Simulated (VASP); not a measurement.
# K2MnS2: how cutoff and mesh change the moments, part 2 of 2

How far do the magnetic moments of K2MnS2 depend on cutoff and mesh? The starting structure is a measured crystal structure from the Crystallography Open Database. The reference starts from antiferromagnetic moments, in one pattern that fits into this cell.

VASP 6.6.1.

Results so far: reference 4.00 μB on Mn; a 4×4×4 mesh 4.00 μB on Mn.

### 4. Run with a 10×10×10 mesh

Level of this step: PBEsol, spin-polarised from an antiferromagnetic start; plane waves and PAW (Mn_pv, K_sv, S) (VASP).

Against step 2 the input has a 10×10×10 mesh.

File INCAR:

```
SYSTEM = K2MnS2
PREC = Accurate
ENCUT = 400
EDIFF = 1E-06
NELM = 150
ISMEAR = 1
SIGMA = 0.15
LREAL = .FALSE.
ALGO = Normal
GGA = PS
NBANDS = 58
ISPIN = 2
MAGMOM = 4 -4 0 0 0 0 0 0 0 0
LMAXMIX = 4
LORBIT = 11
LWAVE = .FALSE.
LCHARG = .FALSE.
KPAR = 8
```

File POSCAR:

```
K2MnS2
1.0
   -3.4660000000      6.3180000000      3.0895000000
    3.4660000000     -6.3180000000      3.0895000000
    3.4660000000      6.3180000000     -3.0895000000
Mn K S
2 4 4
Direct
    0.7500000000      0.7500000000      0.0000000000
    0.2500000000      0.2500000000      0.0000000000
    0.6478000000      0.1550000000      0.8028000000
    0.3522000000      0.8450000000      0.1972000000
    0.8522000000      0.6550000000      0.5072000000
    0.1478000000      0.3450000000      0.4928000000
    0.3965000000      0.3047000000      0.7012000000
    0.6035000000      0.6953000000      0.2988000000
    0.1035000000      0.8047000000      0.9082000000
    0.8965000000      0.1953000000      0.0918000000
```

File KPOINTS:

```
Automatic mesh
0
Gamma
10 10 10
0 0 0
```

The projector-augmented-wave data sets are Mn_pv, K_sv and S (PBE family, release 64).

The run is started by

```
> mpirun -np 8 vasp_std
```

The log of the run:

```text
[... set-up lines as in an earlier step ...]
 entering main loop
       N       E                     dE             d eps       ncg     rms          rms(c)
DAV:   1     0.662661398388E+03    0.66266E+03   -0.37241E+04 44248   0.115E+03
DAV:   2     0.683230485073E+01   -0.65583E+03   -0.63017E+03 44022   0.349E+02
DAV:   3    -0.536681326614E+02   -0.60500E+02   -0.60048E+02 59222   0.997E+01
DAV:   4    -0.556305097770E+02   -0.19624E+01   -0.19525E+01 52192   0.168E+01
[...]
DAV:  16    -0.513660661528E+02   -0.10347E-04   -0.89055E-06 43296   0.150E-02    0.836E-03
DAV:  17    -0.513660686457E+02   -0.24930E-05   -0.42943E-06 37284   0.980E-03    0.363E-03
DAV:  18    -0.513660686357E+02    0.10052E-07   -0.68471E-07 29744   0.390E-03
   1 F= -.51366069E+02 E0= -.51372055E+02  d E =0.179584E-01  mag=     0.0000
```

The job ended after 23 min (8 MPI ranks of AMD EPYC 7R43, shared host; peak memory 18 GiB).

From OUTCAR (step 4):

```text
  Total       -3.5263968     -3.5603684     -6.0482035     -0.0000000      0.0000000      0.0000000
  in kB      -20.8778319    -21.0789587    -35.8080447     -0.0000000      0.0000000      0.0000000
  external PRESSURE =     -25.9216117 kB  Pullay stress =       0.0000000 kB

 POSITION                                       TOTAL-FORCE (eV/Angst)
 -----------------------------------------------------------------------------------
      0.00000      0.00000      4.63425         0.000000     -0.000000      0.000000
      0.00000      0.00000      1.54475         0.000000     -0.000000      0.000000
      1.07446      8.18560      0.00000         0.063500     -0.059085     -0.000000
      2.39154     -1.86760      3.08950        -0.063500      0.059085      0.000000
      1.07446      4.45040      3.08950         0.063500      0.059085     -0.000000
      2.39154      1.86760     -0.00000        -0.063500     -0.059085      0.000000
      2.11218      5.01017     -0.00000         0.415094      0.441968     -0.000000
      1.35382      1.30783      3.08950        -0.415094     -0.441968      0.000000
      5.57818      1.30783     -0.00000         0.415094     -0.441968     -0.000000
     -2.11218      5.01017      3.08950        -0.415094      0.441968      0.000000
 -----------------------------------------------------------------------------------
    total drift:                                0.000000     -0.000000      0.000000

  FREE ENERGIE OF THE ION-ELECTRON SYSTEM (eV)
  ---------------------------------------------------
  free  energy   TOTEN  =       -51.3660686357 eV

  energy  without entropy=      -51.3840270658  energy(sigma->0) =      -51.37205478

 magnetization (x)
# of ion       s       p       d       tot
------------------------------------------
    1        0.029   0.050   3.918   3.997
    2       -0.029  -0.050  -3.918  -3.997
    3        0.000   0.000   0.000   0.000
    4        0.000   0.000   0.000   0.000
    5        0.000   0.000   0.000   0.000
    6        0.000   0.000   0.000   0.000
    7        0.000   0.000   0.000   0.000
    8        0.000   0.000   0.000   0.000
    9        0.000   0.000   0.000   0.000
   10        0.000   0.000   0.000   0.000
--------------------------------------------------
tot          0.000   0.000  -0.000  -0.000

[... 1 part as in an earlier step ...]

[... 2 further parts left out ...]
[key lines of the parts left out:]
E-fermi :   1.6772
```

A 10×10×10 mesh: the moments inside the Mn spheres have a mean size of 4.00 μB, and the cell carries 0.00 μB, with a gap of 2.01 eV on the mesh.

### 5. Run with a cutoff of 550 eV

Against step 2 the input has ENCUT = 550.

INCAR: that of step 4 with these lines changed.

```diff
@@ -2,3 +2,3 @@
 PREC = Accurate
-ENCUT = 400
+ENCUT = 550
 EDIFF = 1E-06
```

POSCAR is that of step 4.

File KPOINTS:

```
Automatic mesh
0
Gamma
6 6 6
0 0 0
```

The run is started by

```
> mpirun -np 8 vasp_std
```

The log of the run:

```text
[... set-up lines as in an earlier step ...]
 entering main loop
       N       E                     dE             d eps       ncg     rms          rms(c)
DAV:   1     0.794866403823E+03    0.79487E+03   -0.43187E+04 11560   0.145E+03
DAV:   2     0.270200785883E+02   -0.76785E+03   -0.73549E+03 11308   0.401E+02
DAV:   3    -0.528730558429E+02   -0.79893E+02   -0.79174E+02 16486   0.118E+02
DAV:   4    -0.555716667341E+02   -0.26986E+01   -0.26856E+01 13624   0.198E+01
[...]
DAV:  16    -0.513678096622E+02   -0.10349E-04   -0.90006E-06 11560   0.154E-02    0.828E-03
DAV:  17    -0.513678121053E+02   -0.24431E-05   -0.42226E-06 10032   0.978E-03    0.360E-03
DAV:  18    -0.513678121049E+02    0.41291E-09   -0.68253E-07  7984   0.398E-03
   1 F= -.51367812E+02 E0= -.51373801E+02  d E =0.179657E-01  mag=    -0.0000
```

Elapsed: 7.2 min, on 8 MPI ranks; peak memory 11 GiB; 57 min of CPU time.

Parts of OUTCAR (step 5):

```text
  Total       -3.3011098     -3.3404670     -5.8230621      0.0000000      0.0000000      0.0000000
  in kB      -19.5440329    -19.7770447    -34.4751078      0.0000000      0.0000000      0.0000000
  external PRESSURE =     -24.5987285 kB  Pullay stress =       0.0000000 kB

 POSITION                                       TOTAL-FORCE (eV/Angst)
 -----------------------------------------------------------------------------------
      0.00000      0.00000      4.63425         0.000000      0.000000     -0.000000
      0.00000      0.00000      1.54475        -0.000000      0.000000     -0.000000
      1.07446      8.18560      0.00000         0.063305     -0.058624     -0.000000
      2.39154     -1.86760      3.08950        -0.063305      0.058624      0.000000
      1.07446      4.45040      3.08950         0.063305      0.058624      0.000000
      2.39154      1.86760     -0.00000        -0.063305     -0.058624     -0.000000
      2.11218      5.01017     -0.00000         0.416004      0.442647     -0.000000
      1.35382      1.30783      3.08950        -0.416004     -0.442647      0.000000
      5.57818      1.30783     -0.00000         0.416004     -0.442647      0.000000
     -2.11218      5.01017      3.08950        -0.416004      0.442647     -0.000000
 -----------------------------------------------------------------------------------
    total drift:                                0.000000      0.000000      0.000000

  FREE ENERGIE OF THE ION-ELECTRON SYSTEM (eV)
  ---------------------------------------------------
  free  energy   TOTEN  =       -51.3678121049 eV

  energy  without entropy=      -51.3857778009  energy(sigma->0) =      -51.37380067

[... 2 parts as in an earlier step ...]

[... 2 further parts left out ...]
[key lines of the parts left out:]
E-fermi :   1.6762
```

A cutoff of 550 eV: the moments inside the Mn spheres have a mean size of 4.00 μB, and the cell carries 0.00 μB, with a gap of 2.02 eV on the mesh.

### 6. The runs compared

| run | mean size of the moment on Mn (μB) | cell (μB) | gap on the mesh (eV) | core minutes |
| --- | --- | --- | --- | --- |
| reference | 4.0 | 0.0 | 2.02 | 44.9 |
| a 4×4×4 mesh | 4.0 | 0.0 | 2.02 | 28.5 |
| a 10×10×10 mesh | 4.0 | 0.0 | 2.01 | 182.0 |
| a cutoff of 550 eV | 4.0 | 0.0 | 2.02 | 57.5 |

Core minutes are wall time times ranks of the run shown, on a shared host.

### 7. Summary of results

```yaml
mean_size_of_the_moment_on_mn_reference: 4.00 μB
mean_size_of_the_moment_on_mn_a_4x4x4_mesh: 4.00 μB
mean_size_of_the_moment_on_mn_a_10x10x10_mesh: 4.00 μB
mean_size_of_the_moment_on_mn_a_cutoff_of_550_ev: 4.00 μB
```

The Mn moment is 4.00 μB in the reference and no setting moves it by more than 0.005 μB. On finer settings it changes by +0.000 μB with a 10×10×10 mesh and +0.000 μB with a cutoff of 550 eV. The functional and the magnetic order aren't tested here. Further runs on this material are not shown.

[Lines on the potential files, build, host, timing and source positions are cut from VASP's logs without a mark.]

[Logs are printed without paths, hosts, clocks, repeated set-up lines and the standing remarks that a program may print on its own settings, such as how far it seeks lower states.]

[Hosts, paths, dates, database ids (printed as entryN), source tags and the programs' standing remarks are cut or masked in the printed files.]
